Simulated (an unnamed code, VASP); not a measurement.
# Cross-check of Al2O3 (liquid Al2O3 at 2400 K) between VASP and the unnamed code

Wanted: the spread between two codes on one cell, functional and k mesh. The cell is taken from a series of runs on this material, whose earlier steps may have relaxed or scaled it; both programs get it as it stands.

Program: the unnamed code. Level of theory: plane waves, with VASP 6.6.1 beside it; single point at PBE. Results are calculated unless marked as measured.

**1. Set-up**

The cell holds 210 atoms: 84 Al and 126 O. Cell: a = 13.450 Å, b = 13.450 Å, c = 13.450 Å, α = 90.0°, β = 90.0°, γ = 90.0°. As first built, before any earlier steps moved the atoms: 210 atoms (84 Al, 126 O) placed at random at 2.92 g/cm^3, melted at 4500 K for 20 ps at fixed volume with the Morse and Coulomb pair potential with partial charges (Pedone, Malavasi, Menziani, Cormack and Segre, J. Phys. Chem. B 110, 11780 (2006)). Snapshot at the end of a hold of 20 ps at 2400 K and fixed volume. The density is a measured one.

**2. VASP: single point, PBE**

With cell and atoms fixed, the geometry can't cause a difference; cores, projectors, grids and the points listed under the comparison can.

Lines of VASP's logs that name or quote its potential files are left out.

INCAR

```
SYSTEM = Al2O3
PREC = Accurate
ENCUT = 520
EDIFF = 1E-05
NELM = 100
ISMEAR = -1
SIGMA = 0.05
LREAL = Auto
ALGO = Fast
GGA = PE
NBANDS = 651
LORBIT = 11
LWAVE = .FALSE.
LCHARG = .FALSE.
ISIF = 2
```

POSCAR

```
Al2O3
1.0
   13.4504000000      0.0000000000      0.0000000000
    0.0000000000     13.4504000000      0.0000000000
    0.0000000000      0.0000000000     13.4504000000
Al O
84 126
Direct
    0.6497600000      0.3928000000      0.2266200000
    0.6499700000      0.1176900000      0.7121900000
    0.3137600000      0.7086200000      0.3056100000
    0.2039400000      0.2683800000      0.1167600000
    0.7057300000      0.5701100000      0.8827200000
    0.9058400000      0.2364200000      0.0716700000
    0.1867700000      0.4450800000      0.6045600000
    0.9380400000      0.9958600000      0.1228100000
    0.8733900000      0.0821700000      0.8517500000
    0.3414700000      0.6749000000      0.7636100000
    0.3243700000      0.0693400000      0.8741300000
    0.1010700000      0.7480200000      0.7621500000
    0.5176300000      0.8863400000      0.3611000000
    0.6077300000      0.3415600000      0.6934700000
    0.6484100000      0.9310500000      0.9872300000
    0.3431000000      0.8906200000      0.7359000000
    0.6862400000      0.7405400000      0.2947500000
    0.1563400000      0.2872200000      0.4843300000
    0.7572500000      0.0167400000      0.3590500000
    0.6172800000      0.6968600000      0.9647400000
    0.3817100000      0.5578300000      0.5903100000
    0.1246000000      0.9330200000      0.5092400000
    0.1570100000      0.8591800000      0.2433500000
    0.2314200000      0.7268200000      0.9755600000
    0.9484700000      0.6582600000      0.3431800000
    0.8168900000      0.2716200000      0.7222100000
    0.7396200000      0.8962100000      0.1770600000
    0.3172100000      0.5410600000      0.9741400000
    0.9938200000      0.6702000000      0.5944600000
    0.9364900000      0.4651800000      0.4651600000
[... 174 atom lines left out ...]
    0.8349600000      0.5897600000      0.8224000000
    0.0269000000      0.5082200000      0.8986900000
    0.6736600000      0.2112700000      0.6226600000
    0.0567100000      0.3138000000      0.5759400000
    0.3672700000      0.6193000000      0.2177100000
    0.6414600000      0.4389500000      0.0914100000
```

KPOINTS

```
Automatic mesh
0
Gamma
1 1 1
0 0 0
```

Potentials, in the order of the species: Al and O (PBE family, release 64).

Launch:

```
$ export OMP_NUM_THREADS=5
$ mpirun -np 1 vasp_gam
```

Numbers of over 12 decimals in the logs are rounded to 6 here.

What it wrote:

```text
[banner, memory and clock lines left out]
running    1 mpi-ranks, on    1 nodes
[...]
Offloading initialized ...    1 GPUs detected
[...]
LDA part: xc-table for (Slater+PW92), standard interpolation
 POSCAR, INCAR and KPOINTS ok, starting setup
[...]
entering main loop
       N       E                     dE             d eps       ncg     rms          rms(c)
DAV:   1     0.865504813908E+04    0.86550E+04   -0.58330E+05  1310   0.151E+03
DAV:   2    -0.859774547861E+03   -0.95148E+04   -0.91247E+04  1593   0.360E+02
DAV:   3    -0.167849539548E+04   -0.81872E+03   -0.81101E+03  1516   0.111E+02
DAV:   4    -0.169476296349E+04   -0.16268E+02   -0.16182E+02  1516   0.170E+01
[...]
RMM:  14    -0.143905380787E+04   -0.17336E-03   -0.15700E-03  1612   0.415E-02    0.353E-02
RMM:  15    -0.143905386004E+04   -0.52174E-04   -0.40091E-04  1634   0.203E-02    0.218E-02
RMM:  16    -0.143905386857E+04   -0.85261E-05   -0.84231E-05  1449   0.111E-02
   1 F= -.14390539E+04 E0= -.14390538E+04  d E =-.626391E-04
```

From OUTCAR (step 2):

```text
  FREE ENERGIE OF THE ION-ELECTRON SYSTEM (eV)
  ---------------------------------------------------
  free  energy   TOTEN  =     -1439.0538685654 eV

  energy  without entropy=    -1439.0538059263  energy(sigma->0) =    -1439.05383725

[... 2 further parts left out ...]
[key lines of the parts left out:]
E-fermi :   5.3043
```

The run ends at a pressure of 6.33 GPa, with forces up to 12 eV/Å.

**3. The unnamed code: single point, PBE**

The unnamed code runs on its default PAW (the set named soft_2) files.

The same cell, functional, mesh and smearing now go to the unnamed code, which takes its cutoff from its data sets.

input.yaml

```yaml
crystal:
  lattice:
    - [13.4504, 0.0, 0.0]
    - [0.0, 13.4504, 0.0]
    - [0.0, 0.0, 13.4504]
  atoms:
    - { symbol: Al, position: [0.64976, 0.3928, 0.22662] }
    - { symbol: Al, position: [0.64997, 0.11769, 0.71219] }
    - { symbol: Al, position: [0.31376, 0.70862, 0.30561] }
    - { symbol: Al, position: [0.20394, 0.26838, 0.11676] }
    - { symbol: Al, position: [0.70573, 0.57011, 0.88272] }
    - { symbol: Al, position: [0.90584, 0.23642, 0.07167] }
    - { symbol: Al, position: [0.18677, 0.44508, 0.60456] }
    - { symbol: Al, position: [0.93804, 0.99586, 0.12281] }
    - { symbol: Al, position: [0.87339, 0.08217, 0.85175] }
    - { symbol: Al, position: [0.34147, 0.6749, 0.76361] }
    - { symbol: Al, position: [0.32437, 0.06934, 0.87413] }
    - { symbol: Al, position: [0.10107, 0.74802, 0.76215] }
    - { symbol: Al, position: [0.51763, 0.88634, 0.3611] }
    - { symbol: Al, position: [0.60773, 0.34156, 0.69347] }
    - { symbol: Al, position: [0.64841, 0.93105, 0.98723] }
    - { symbol: Al, position: [0.3431, 0.89062, 0.7359] }
    - { symbol: Al, position: [0.68624, 0.74054, 0.29475] }
    - { symbol: Al, position: [0.15634, 0.28722, 0.48433] }
    - { symbol: Al, position: [0.75725, 0.01674, 0.35905] }
    - { symbol: Al, position: [0.61728, 0.69686, 0.96474] }
    - { symbol: Al, position: [0.38171, 0.55783, 0.59031] }
    - { symbol: Al, position: [0.1246, 0.93302, 0.50924] }
    - { symbol: Al, position: [0.15701, 0.85918, 0.24335] }
    - { symbol: Al, position: [0.23142, 0.72682, 0.97556] }
    - { symbol: Al, position: [0.94847, 0.65826, 0.34318] }
    - { symbol: Al, position: [0.81689, 0.27162, 0.72221] }
    - { symbol: Al, position: [0.73962, 0.89621, 0.17706] }
    - { symbol: Al, position: [0.31721, 0.54106, 0.97414] }
    - { symbol: Al, position: [0.99382, 0.6702, 0.59446] }
    - { symbol: Al, position: [0.93649, 0.46518, 0.46516] }
[... 174 atom lines left out ...]
    - { symbol: O, position: [0.83496, 0.58976, 0.8224] }
    - { symbol: O, position: [0.0269, 0.50822, 0.89869] }
    - { symbol: O, position: [0.67366, 0.21127, 0.62266] }
    - { symbol: O, position: [0.05671, 0.3138, 0.57594] }
    - { symbol: O, position: [0.36727, 0.6193, 0.21771] }
    - { symbol: O, position: [0.64146, 0.43895, 0.09141] }
kpoints:
  mp_grid: { grid: [1, 1, 1] }
hamiltonian:
  xc: pbe
scf:
  occupations: { method: fermi_dirac, width: 0.05 }
output:
  forces: true
  stress: true
  populations: intrinsic
  dos:
    method: { smearing: { sigma: 0.15 } }
    de: 0.1
    projected: { site_lists: { Al: [Al], O: [O] } }
  eigenvalues: true
  write_density: true
  write_potential: true
  volumetric_format: npy
```

Launch:

```
$ dft run input.yaml --threads 16 --pin off --max-ram 31232MiB --backend cpu --events-out ev --progress --plain --runs-dir out
```

What it wrote:

```text
Engine: dft, x86_64-unknown-linux-gnu
Pseudopotentials: kind: paw
Pseudopotential: Al, paw, valence charge 3, recommended cutoff 420 eV (normal), Al.paw
Pseudopotential: O, paw, valence charge 6, recommended cutoff 420 eV (normal), O.paw
Functional definition: PBE
  parameter kappa = 0.804
  parameter beta = 0.066725
  exchange = pbe_x(kappa = kappa, mu = beta*pi^2/3)
  correlation = pbe_c(beta = beta)
Crystal: 210 atoms, lattice volume = 2433.356 Å³
Basis set: ecut = 420 eV, 47497 PW (Γ), exchange–correlation on 180×180×180 points (8 copies of the dense FFT grid, shifted against one another)
Bands: 714, of which v1, the nominal top of the filled ones, is band 504 counted from 1 (503 counted from 0)
Symmetry: 1 space group operations
Space group: P1 (ITA 1), of the structure as read, at distance tolerance 1.3e-4 Å
k-points: 1
Non-local potential: Al, projectors of the file, l = 0: 2, l = 1: 2, l = 2: 1
Non-local potential: O, projectors of the file, l = 0: 2, l = 1: 2, l = 2: 1
PAW form: soft (Blöchl's): semilocal exchange-correlation on the pseudo side does not see the compensation charge
PAW one-centre angular grid: Al, 110 points (default); XC on 64 Gauss nodes
PAW one-centre angular grid: O, 110 points (default); XC on 64 Gauss nodes
Initial density: superposition of atomic densities (neutral atoms: chi_scale 0, normalization atom), corrected by the library's trained network
Initial wavefunctions: pseudopotential atomic-orbital guess
Functional: x = pbe(κ = 0.804, μ = 0.219515), c = pbe(β = 0.066725)
SCF iter   1: F=—  HF=-116830.749028 eV  |F-HF|=—  |Δ(HF+E_count)|=         —  Δρ=3.52e-3  dr2=4.68e-1  ethr=1.77e-3  ⟨swp⟩=6.0  Hψ=3203  notcnv=0  defer=76
preconditioner: auto → Resta (q_TF=auto, 2.356 Å⁻¹)  ε∞=3.7  [insulator: Δε(μ)=1.434 eV  Ē_g=14.570 eV  σ=0.050 eV  W_gap=1.00  n_scr=514 (ndim 8)  ℏωp=23.9 eV  f_vac=0.036  D(μ)=0.00/eV (n_scr^D=0)  ε∞_Penn≈3.7]
SCF iter   2: F=—  HF=-116830.679545 eV  |F-HF|=—  |Δ(HF+E_count)|=   6.95e-2  Δρ=1.94e-3  dr2=1.12e-1  ethr=4.64e-5  ⟨swp⟩=2.0  Hψ=1215  notcnv=0  defer=201
SCF iter   3: F=—  HF=-116830.674522 eV  |F-HF|=—  |Δ(HF+E_count)|=   5.02e-3  Δρ=9.43e-4  dr2=3.62e-2  ethr=1.12e-5  ⟨swp⟩=2.0  Hψ=919  notcnv=0  defer=201
SCF iter   4: F=—  HF=-116830.670577 eV  |F-HF|=—  |Δ(HF+E_count)|=   3.95e-3  Δρ=3.48e-4  dr2=3.10e-3  ethr=3.59e-6  ⟨swp⟩=2.0  Hψ=918  notcnv=0  defer=201
SCF iter   5: F=—  HF=-116830.670662 eV  |F-HF|=—  |Δ(HF+E_count)|=   8.48e-5  Δρ=2.16e-4  dr2=1.06e-3  ethr=3.07e-7  ⟨swp⟩=2.0  Hψ=1237  notcnv=0  defer=203
SCF iter   6: F=—  HF=-116830.670672 eV  |F-HF|=—  |Δ(HF+E_count)|=   9.71e-6  Δρ=5.65e-5  dr2=7.73e-5  ethr=1.05e-7  ⟨swp⟩=2.0  Hψ=926  notcnv=0  defer=203
SCF iter   7: F=—  HF=-116830.672470 eV  |F-HF|=—  |Δ(HF+E_count)|=   1.80e-3  Δρ=3.28e-5  dr2=2.47e-5  ethr=7.67e-9  ⟨swp⟩=2.0  Hψ=1015  notcnv=0  defer=203
SCF iter   8: F=—  HF=-116830.672478 eV  |F-HF|=—  |Δ(HF+E_count)|=   8.19e-6  Δρ=1.14e-5  dr2=3.36e-6  ethr=2.45e-9  ⟨swp⟩=2.0  Hψ=918  notcnv=0  defer=203
SCF iter   9: F=—  HF=-116830.672481 eV  |F-HF|=—  |Δ(HF+E_count)|=   2.87e-6  Δρ=7.90e-6  dr2=1.45e-6  ethr=3.33e-10  ⟨swp⟩=2.0  Hψ=1015  notcnv=0  defer=203
SCF iter  10: F=—  HF=-116830.672481 eV  |F-HF|=—  |Δ(HF+E_count)|=   9.79e-8  Δρ=2.31e-6  dr2=1.31e-7  ethr=1.44e-10  ⟨swp⟩=2.0  Hψ=973  notcnv=0  defer=203
SCF iter  11: F=-116830.672481 eV  HF=-116830.672481 eV  |F-HF|=5.68e-9  |Δ(HF+E_count)|=   1.13e-7  Δρ=1.46e-6  dr2=4.98e-8  ethr=9.92e-12  ⟨swp⟩=19.0  Hψ=5568  notcnv=0
SCF 1 converged in 11 iterations: F = -116830.672481 eV  dr2 = 4.98e-8
  greatest PAW one-centre occupation: 0.875 electrons in one spin orbital (limit 2), on the O atom at site 110 (counted from 0), in its partial waves of l = 0
SCF converged after 11 iterations
Free energy (F): -116830.672481 eV
Harris-Foulkes:  -116830.672481 eV  (|F-HF|=5.68e-9)
Internal energy: -116830.672425 eV  (E = F + TS)
E sigma→0 (E₀):  -116830.672453 eV
Entropy (-TS):   -0.000056 eV (-0.000 meV/atom)
Fermi energy:    6.488435 eV
--- Per-component energies (eV) ---
  E_band       = -1971.031764
  E_kinetic    = 24532.209175
  E_local      = -57004.161233  (includes V_loc(G=0)·N_el)
  E_nonlocal   = 6890.604382
  E_hartree    = 21481.021029
  E_xc         = -12754.332307
  E_vxc        = -14449.604523  (∫ρ·V_xc dr)
  E_paw        = -59262.908407  (= ΣΔE_a)
  E_vpaw       = -4902.443326  (= ΣTr[D̂ρ^β])
  E_aug_tail   = 0.316252  (compensation charges beyond the density's cutoff)
  E_ewald      = -40713.421315
  E_smearing   = -0.000056  (= −TS)
  E_closure    = 0.000000  (closes the sum)
  Σ components = -116830.672481   (vs F -116830.672481, Δ=0.00e0)
--- Forces (eV/Å), atoms counted from 1 ---
  atom   1  Al    -8.26720266     3.24812516    -7.13813546
  atom   2  Al     0.51461953     1.18590169     3.78177344
  atom   3  Al     0.98308936    -2.34617371     3.97369876
[...]
--- intrinsic populations: 210 sites ---
  site symbol       q [e]
     0     Al      1.6635
     1     Al      1.6917
     2     Al      1.7119
     3     Al      1.6272
     4     Al      1.6918
     5     Al      1.6537
     6     Al      1.6251
     7     Al      1.6614
     8     Al      1.6435
     9     Al      1.6548
    10     Al      1.6523
    11     Al      1.7192
    12     Al      1.6861
    13     Al      1.5764
    14     Al      1.7346
    15     Al      1.6442
    16     Al      1.6782
    17     Al      1.7476
    18     Al      1.6962
    19     Al      1.6388
    20     Al      1.6504
    21     Al      1.6012
    22     Al      1.6053
    23     Al      1.6204
[...]
202      O      6.8793
   203      O      6.8902
   204      O      6.8685
   205      O      6.8746
   206      O      6.8844
   207      O      6.8587
   208      O      6.8448
   209      O      6.8513
  spilling = 0.000000 (of n_electrons = 1008.000000)
```

Run time: 13 s. Hardware: 16 threads of AMD EPYC 9R45 (Zen 5), shared host; peak memory 4.3 GiB.

**4. Comparison**

Known differences besides the PAW data sets themselves: the cutoff is 420 eV in the unnamed code and 520 eV in VASP (PREC = Accurate, projectors in real space); VASP leaves aspherical gradient terms in its spheres out (LASPH is not set), the unnamed code keeps them. Total energies have different zeros and are not compared.

Both answers:

| quantity | unnamed code | VASP | difference |
| --- | --- | --- | --- |
| pressure (GPa) | 6.21 | 6.33 | -0.12 |
| gap on the k mesh (eV) | 1.063 | 1.051 | +0.011 |

Forces on 10 of the 210 atoms, picked by the larger force of the two programs (eV/Å; atoms numbered as in POSCAR):

```csv
atom,"unnamed code x, y, z","VASP x, y, z"
Al1,"-8.267, 3.248, -7.138","-8.382, 3.313, -7.223"
Al16,"-3.893, -3.254, -7.973","-3.898, -3.259, -8.054"
Al20,"-4.880, 6.500, -4.231","-4.887, 6.537, -4.314"
Al22,"8.302, -1.036, -6.418","8.363, -1.055, -6.481"
Al32,"-3.346, 8.645, 1.205","-3.399, 8.748, 1.207"
O97,"-8.291, 2.594, -4.265","-8.423, 2.636, -4.319"
O151,"9.115, 3.106, 6.654","9.208, 3.162, 6.756"
O159,"-7.234, 0.112, 3.580","-7.322, 0.127, 3.636"
O171,"-1.349, -7.864, -0.085","-1.372, -7.970, -0.106"
O177,"4.042, -2.351, 6.598","4.130, -2.408, 6.716"
```

The forces differ by 34 meV/Å r.m.s., which is 1.3 % of the r.m.s. force of 2.58 eV/Å (both taken over all components).

**5. What came out**

| Property | Result |
| --- | --- |
| r.m.s. force difference (single point, PBE) | 1.3 % of the r.m.s. force |

What this shows: The r.m.s. force difference is 1.3 % of the r.m.s. force (single point, PBE), within the 3 % picked in this series as the mark of a large difference. Differences of this kind measure data sets and numerical settings, not the functional's error against experiment.

[Lines on the potential files, build, host, timing and source positions are cut from VASP's logs without a mark.]

[Logs are printed without paths, hosts, clocks, repeated set-up lines and the standing remarks that a program may print on its own settings, such as how far it seeks lower states.]

[Hosts, paths, dates, database ids (printed as entryN), source tags and the programs' standing remarks are cut or masked in the printed files.]
